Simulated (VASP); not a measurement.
# TiRh (P4/mmm) in VASP: further runs

TiRh is run at these levels: r2SCAN; tasks: single point.

Program: VASP 6.6.1. These are calculated values, not measurements. Logs are shortened: lines on timing, memory, paths and dates and some standing lists are left out, and cuts for length are marked.

## Step 1: The cell of the first run

The structure is tetragonal, space group P4/mmm (No. 123). The conventional cell has a = 2.867 Å, b = 2.867 Å, c = 3.192 Å, α = 90.00°, β = 90.00°, γ = 90.00°. Within 3.4 Å of Ti (site symmetry 4/mmm) lie 8 Rh at 2.58 Å and 6 Ti at 2.87 to 3.19 Å. Within 3.4 Å of Rh (site symmetry 4/mmm) lie 8 Ti at 2.58 Å and 6 Rh at 2.87 to 3.19 Å.

## Step 2: Single point, r2SCAN

Input file POSCAR:

```
TiRh
1.0
    2.8667745143      0.0000000000      0.0000000000
    0.0000000000      2.8667745143      0.0000000000
    0.0000000000      0.0000000000      3.1916895314
Ti Rh
1 1
Direct
    0.5000000000      0.5000000000      0.5000000000
    0.0000000000      0.0000000000      0.0000000000
```

Input file INCAR.step1:

```
SYSTEM = TiRh
ALGO = Normal
EDIFF = 1E-5
ENCUT = 550
GGA = PE
GGA_COMPAT = .False.
ISMEAR = -1
LASPH = .True.
LCHARG = .False.
LREAL = .False.
LWAVE = .True.
NBANDS = 20
NELM = 120
PREC = Accurate
SIGMA = 0.05
```

Input file INCAR.step2:

```
SYSTEM = TiRh
ALGO = Normal
EDIFF = 1E-6
ENCUT = 550
GGA_COMPAT = .False.
ISIF = 2
ISMEAR = -1
ISTART = 1
LASPH = .True.
LCHARG = .True.
LELF = .True.
LMIXTAU = .True.
LREAL = .False.
LVHAR = .True.
LWAVE = .False.
METAGGA = R2SCAN
NBANDS = 20
NELM = 120
PREC = Accurate
SIGMA = 0.05
```

Input file KPOINTS:

```
k-points
0
Gamma
  7 7 6
  0 0 0
```

Potentials or basis: VASP PAW PBE potentials, release 64 (Ti_sv, Rh_pv).

The run is started by

```sh
$ cat potpaw_PBE.64/Ti_sv/POTCAR potpaw_PBE.64/Rh_pv/POTCAR > POTCAR
$ cp INCAR.step1 INCAR
$ mpirun -np 1 vasp_std > vasp.out
$ cp INCAR.step2 INCAR
$ mpirun -np 1 vasp_std > vasp.out
```

OUTCAR:

```text
SYSTEM = TiRh
   EDIFF = 1E-6
   ENCUT = 550
   ISIF = 2
   ISMEAR = -1
   ISTART = 1
   LASPH = .True.
   LREAL = .False.
   METAGGA = R2SCAN
   NELM = 120
   PREC = Accurate

 ion  position               nearest neighbor table
   1  0.500  0.500  0.500-   2 2.58   2 2.58   2 2.58   2 2.58   2 2.58   2 2.58   2 2.58   2 2.58

   2  0.000  0.000  0.000-   1 2.58   1 2.58   1 2.58   1 2.58   1 2.58   1 2.58   1 2.58   1 2.58

  LATTYP: Found a simple tetragonal cell.
 ALAT       =     2.8667745143
 C/A-ratio  =     1.1133381839

  Lattice vectors:

 A1 = (   2.8667745143,   0.0000000000,   0.0000000000)
 A2 = (   0.0000000000,   2.8667745143,   0.0000000000)
 A3 = (   0.0000000000,   0.0000000000,   3.1916895314)

Analysis of symmetry for initial positions (statically):
=====================================================================
 Subroutine PRICEL returns:
 Original cell was already a primitive cell.

 Routine SETGRP: Setting up the symmetry group for a
 simple tetragonal supercell.

 Subroutine GETGRP returns: Found 16 space group operations
 (whereof 16 operations were pure point group operations)
 out of a pool of 16 trial point group operations.

The static configuration has the point symmetry D_4h.

Analysis of symmetry for dynamics (positions and initial velocities):
=====================================================================
 Subroutine PRICEL returns:
 Original cell was already a primitive cell.

 Routine SETGRP: Setting up the symmetry group for a
 simple tetragonal supercell.

 Subroutine GETGRP returns: Found 16 space group operations
 (whereof 16 operations were pure point group operations)
 out of a pool of 16 trial point group operations.

The dynamic configuration has the point symmetry D_4h.

 Subroutine INISYM returns: Found 16 space group operations
 (whereof 16 operations are pure point group operations),
 and found     1 'primitive' translations

----------------------------------------------------------------------------------------

                                     Primitive cell

  volume of cell :      26.2306

  direct lattice vectors                    reciprocal lattice vectors
     2.866774514  0.000000000  0.000000000     0.348824086  0.000000000  0.000000000
     0.000000000  2.866774514  0.000000000     0.000000000  0.348824086  0.000000000
     0.000000000  0.000000000  3.191689531     0.000000000  0.000000000  0.313313682

  length of vectors
     2.866774514  2.866774514  3.191689531     0.348824086  0.348824086  0.313313682

  position of ions in fractional coordinates (direct lattice)
     0.500000000  0.500000000  0.500000000
     0.000000000  0.000000000  0.000000000

  ion indices of the primitive-cell ions
   primitive index   ion index
                 1           1
                 2           2

----------------------------------------------------------------------------------------

 KPOINTS: k-points

Automatic generation of k-mesh.
 Grid dimensions read from file:
 generate k-points for:    7    7    6

 Generating k-lattice:

  Cartesian coordinates                     Fractional coordinates (reciprocal lattice)
     0.049832012  0.000000000  0.000000000     0.142857143  0.000000000  0.000000000
     0.000000000  0.049832012  0.000000000     0.000000000  0.142857143  0.000000000
     0.000000000  0.000000000  0.052218947     0.000000000  0.000000000  0.166666667

  Length of vectors
     0.049832012  0.049832012  0.052218947

  Shift w.r.t. Gamma in fractional coordinates (k-lattice)
     0.000000000  0.000000000  0.000000000

 Subroutine IBZKPT returns following result:
 ===========================================

 Found     40 irreducible k-points:

 Following reciprocal coordinates:
            Coordinates               Weight
  0.000000  0.000000  0.000000      1.000000
  0.142857  0.000000  0.000000      4.000000
  0.285714  0.000000  0.000000      4.000000
  0.428571  0.000000  0.000000      4.000000
  0.142857  0.142857  0.000000      4.000000
  0.285714  0.142857  0.000000      8.000000
[... 16 lines left out ...]
  0.285714  0.000000  0.333333      8.000000
  0.428571  0.000000  0.333333      8.000000
 [... further k-points ...]
   k-points           NKPTS =     40   k-points in BZ     NKDIM =     40   number of bands    NBANDS=     20
   number of dos      NEDOS =    301   number of ions     NIONS =      2
   total plane-waves  NPLWV =  13824
   dimension x,y,z NGX =    24 NGY =   24 NGZ =   24
   dimension x,y,z NGXF=    48 NGYF=   48 NGZF=   48
   ions per type =               1   1
   NGX,Y,Z   is equivalent  to a cutoff of  13.92, 13.92, 12.50 a.u.
   NGXF,Y,Z  is equivalent  to a cutoff of  27.84, 27.84, 25.00 a.u.
 SYSTEM =  TiRh
   PREC   = accura    normal or accurate (medium, high low for compatibility)
   ISTART =      1    job   : 0-new  1-cont  2-samecut
   ICHARG =      0    charge: 1-file 2-atom 10-const
   ISPIN  =      1    spin polarized calculation?
   LNONCOLLINEAR =      F non collinear calculations
   LSORBIT =      F    spin-orbit coupling
   LASPH  =      T    aspherical Exc in radial PAW
   ENCUT  =  550.0 eV  40.42 Ry    6.36 a.u.   5.48  5.48  6.10*2*pi/ulx,y,z
   NELM   =    120;   NELMIN=  2; NELMDL=  0     # of ELM steps
   EDIFF  = 0.1E-05   stopping-criterion for ELM
   LREAL  =      F    real-space projection
   EDIFFG = 0.1E-04   stopping-criterion for IOM
   NSW    =      0    number of steps for IOM
   IBRION =     -1    ionic relax: 0-MD 1-quasi-New 2-CG
   NFREE  =      0    steps in history (QN), initial steepest desc. (CG)
   ISIF   =      2    stress and relaxation
   ISYM   =      2    0-nonsym 1-usesym 2-fastsym
   POTIM  = 0.5000    time-step for ionic-motion
   TEBEG  =    0.0;   TEEND  =   0.0 temperature during run
   PSTRESS=    0.0 pullay stress
   NELECT =      27.0000    total number of electrons
   NUPDOWN=      -1.0000    fix difference up-down
   EMIN   =  10.00;   EMAX   =-10.00  energy-range for DOS
   EFERMI =   0.00;   METHOD = LEGACY
   ISMEAR =    -1;   SIGMA  =   0.05  broadening in eV -4-tet -1-fermi 0-gaus
   EFERMI_NEDOS =   21; number of points for ismear=-14 and -15
   IALGO  =     38    algorithm
   IMIX   =      4    mixing-type and parameters
     AMIX     =   0.40;   BMIX     =  1.00
     AMIX_MAG =   1.60;   BMIX_MAG =  1.00
  volume/ion in A,a.u.               =      13.12        88.51
  Fermi-wavevector in a.u.,A,eV,Ry     =   1.652952  3.123626 37.174512  2.732250
  Thomas-Fermi vector in A             =   2.741473
   LORBIT       =      0    0 simple, 1 ext, 2 COOP (PROOUT), +10 PAW based schemes
   METAGGA = R2SCAN    functional components
   LHFCALC =     F    Hartree Fock is set to
   AEXX    =    0.0000 exact exchange contribution
   IVDW    =     0    specifies the selected vdW correction
   LEPSILON=     F    determine dielectric tensor
   LRPA    =     F    only Hartree local field effects (RPA)
 non-spin polarized calculation
  energy-cutoff  :      550.00
  volume of cell :       26.23
 maximum number of plane-waves:       804
 NGX is ok and might be reduce to    24
   NGX = 11   NGY = 11   NGZ = 13

 number of electron      26.9999998 magnetization

 Free energy of the ion-electron system (eV)
  ---------------------------------------------------
  ext. energy  EPLUGINS =         0.00000000
  ---------------------------------------------------
  free energy    TOTEN  =       -38.40101886 eV

  energy without entropy =      -38.38058506  energy(sigma->0) =      -38.39080196

 E-fermi :  12.8650     XC(G=0): -14.7928

 val. band max:       12.8608017160   @ k =   0.2857   0.0000   0.1667
 cond. band min:      12.8855258475   @ k =   0.4286   0.1429   0.1667
 fundamental gap:      0.0247241315
 Fermi energy:        12.8649532195

 k-point     1 :       0.0000    0.0000    0.0000
  band No.  band energies     occupation
      1     -46.8895      2.00000
      2     -35.8660      2.00000
      3     -35.7785      2.00000
      4     -35.7785      2.00000
      5     -22.0361      2.00000
      6     -21.8894      2.00000
[... 12 lines left out ...]
     19      20.5372      0.00000
     20      24.0801      0.00000

 k-point     2 :       0.1429    0.0000    0.0000
  band No.  band energies     occupation
      1     -46.8811      2.00000
      2     -35.8602      2.00000
      3     -35.8197      2.00000
      4     -35.7738      2.00000
      5     -22.0346      2.00000
      6     -21.9812      2.00000
[... 12 lines left out ...]
     19      22.1383      0.00000
     20      22.4098      0.00000

 k-point     3 :       0.2857    0.0000    0.0000
  band No.  band energies     occupation
      1     -46.8622      2.00000
      2     -35.9113      2.00000
      3     -35.8469      2.00000
      4     -35.7632      2.00000
      5     -22.1837      2.00000
      6     -22.0315      2.00000
[... 12 lines left out ...]
     19      19.5013      0.00000
     20      25.2215      0.00000

 k-point     4 :       0.4286    0.0000    0.0000
  band No.  band energies     occupation
      1     -46.8470      2.00000
      2     -35.9839      2.00000
      3     -35.8363      2.00000
      4     -35.7547      2.00000
      5     -22.3426      2.00000
      6     -22.0291      2.00000
[... 12 lines left out ...]
     19      17.5790      0.00000
     20      28.5396      0.00000

 k-point     5 :       0.1429    0.1429    0.0000
  band No.  band energies     occupation
      1     -46.8722      2.00000
      2     -35.8545      2.00000
      3     -35.8197      2.00000
      4     -35.8121      2.00000
      5     -22.0315      2.00000
      6     -21.9870      2.00000
[... 12 lines left out ...]
     19      23.0028      0.00000
     20      23.1441      0.00000
[... 353 lines left out ...]
      6     -21.8968      2.00000
[... 12 lines left out ...]
     19      16.5056      0.00000
     20      28.4107      0.00000

 k-point    22 :       0.1429    0.0000    0.3333
  band No.  band energies     occupation
      1     -46.8751      2.00000
      2     -35.9026      2.00000
      3     -35.8165      2.00000
      4     -35.7668      2.00000
      5     -22.1812      2.00000
      6     -21.9752      2.00000
[... 12 lines left out ...]
     19      17.2511      0.00000
     20      26.0672      0.00000

 k-point    23 :       0.2857    0.0000    0.3333
  band No.  band energies     occupation
      1     -46.8511      2.00000
      2     -35.9219      2.00000
      3     -35.8991      2.00000
      4     -35.7573      2.00000
      5     -22.1666      2.00000
      6     -22.1292      2.00000
[... 12 lines left out ...]
     19      18.0241      0.00000
     20      23.4638      0.00000

 k-point    24 :       0.4286    0.0000    0.3333
  band No.  band energies     occupation
      1     -46.8318      2.00000
      2     -36.0001      2.00000
      3     -35.9019      2.00000
      4     -35.7497      2.00000
      5     -22.2898      2.00000
      6     -22.1153      2.00000
[... 12 lines left out ...]
     19      17.0274      0.00000
     20      23.2511      0.00000

 [... further k-points ...]

------------------------ aborting loop because EDIFF is reached ----------------------------------------

  FORCE on cell =-STRESS in cart. coord.  units (eV):
  Direction    XX          YY          ZZ          XY          YZ          ZX
  --------------------------------------------------------------------------------------
  -------------------------------------------------------------------------------------
  Total        5.1350848      5.1350848      5.1617829      0.0000000     -0.0000000     -0.0000000
  in kB      313.6537568    313.6537568    315.2844911      0.0000000     -0.0000000     -0.0000000
  external PRESSURE =     314.1973349 kB  Pullay stress =       0.0000000 kB

 VOLUME and BASIS-vectors are now :
 -----------------------------------------------------------------------------
  energy-cutoff  :      550.00
  volume of cell :       26.23
      direct lattice vectors                 reciprocal lattice vectors
     2.866774514  0.000000000  0.000000000     0.348824086  0.000000000  0.000000000
     0.000000000  2.866774514  0.000000000     0.000000000  0.348824086  0.000000000
     0.000000000  0.000000000  3.191689531     0.000000000  0.000000000  0.313313682

 POSITION                                       TOTAL-FORCE (eV/Angst)
 -----------------------------------------------------------------------------------
      1.43339      1.43339      1.59584         0.000000      0.000000      0.000000
      0.00000      0.00000      0.00000         0.000000      0.000000      0.000000
 -----------------------------------------------------------------------------------
    total drift:                                0.000000      0.000000     -0.000000

  FREE ENERGIE OF THE ION-ELECTRON SYSTEM (eV)
  ---------------------------------------------------
  free  energy   TOTEN  =       -38.4010188582 eV

  energy  without entropy=      -38.3805850582  energy(sigma->0) =      -38.39080196
```

Run time: 98 s. Hardware: 1 thread of Intel Xeon 8259CL, shared host; peak memory 0.16 GiB.

Results:

```
Free energy            : -38.4010 eV
Pressure               : 31.4 GPa
Band gap on the k mesh : zero (an odd number of electrons rules out a gap without spin polarisation)
```

Levels at points of the mesh, in eV from the Fermi level:
```csv
k point,band 10,band 11,band 12,band 13,band 14,band 15,band 16,band 17,band 18,band 19
"(0.00, 0.00, 0.00)",-6.45,-3.12,-3.12,-2.32,0.38,1.48,3.09,3.17,3.17,7.67
"(0.00, 0.00, 0.50)",-4.39,-2.93,-2.93,-1.82,-1.74,-0.41,0.82,0.82,2.27,2.92
```

Caveat: the cell stands under pressure; the PAW data sets were made with another functional, which shifts forces and pressure a little.

(Part 1 of 3 ends here.)
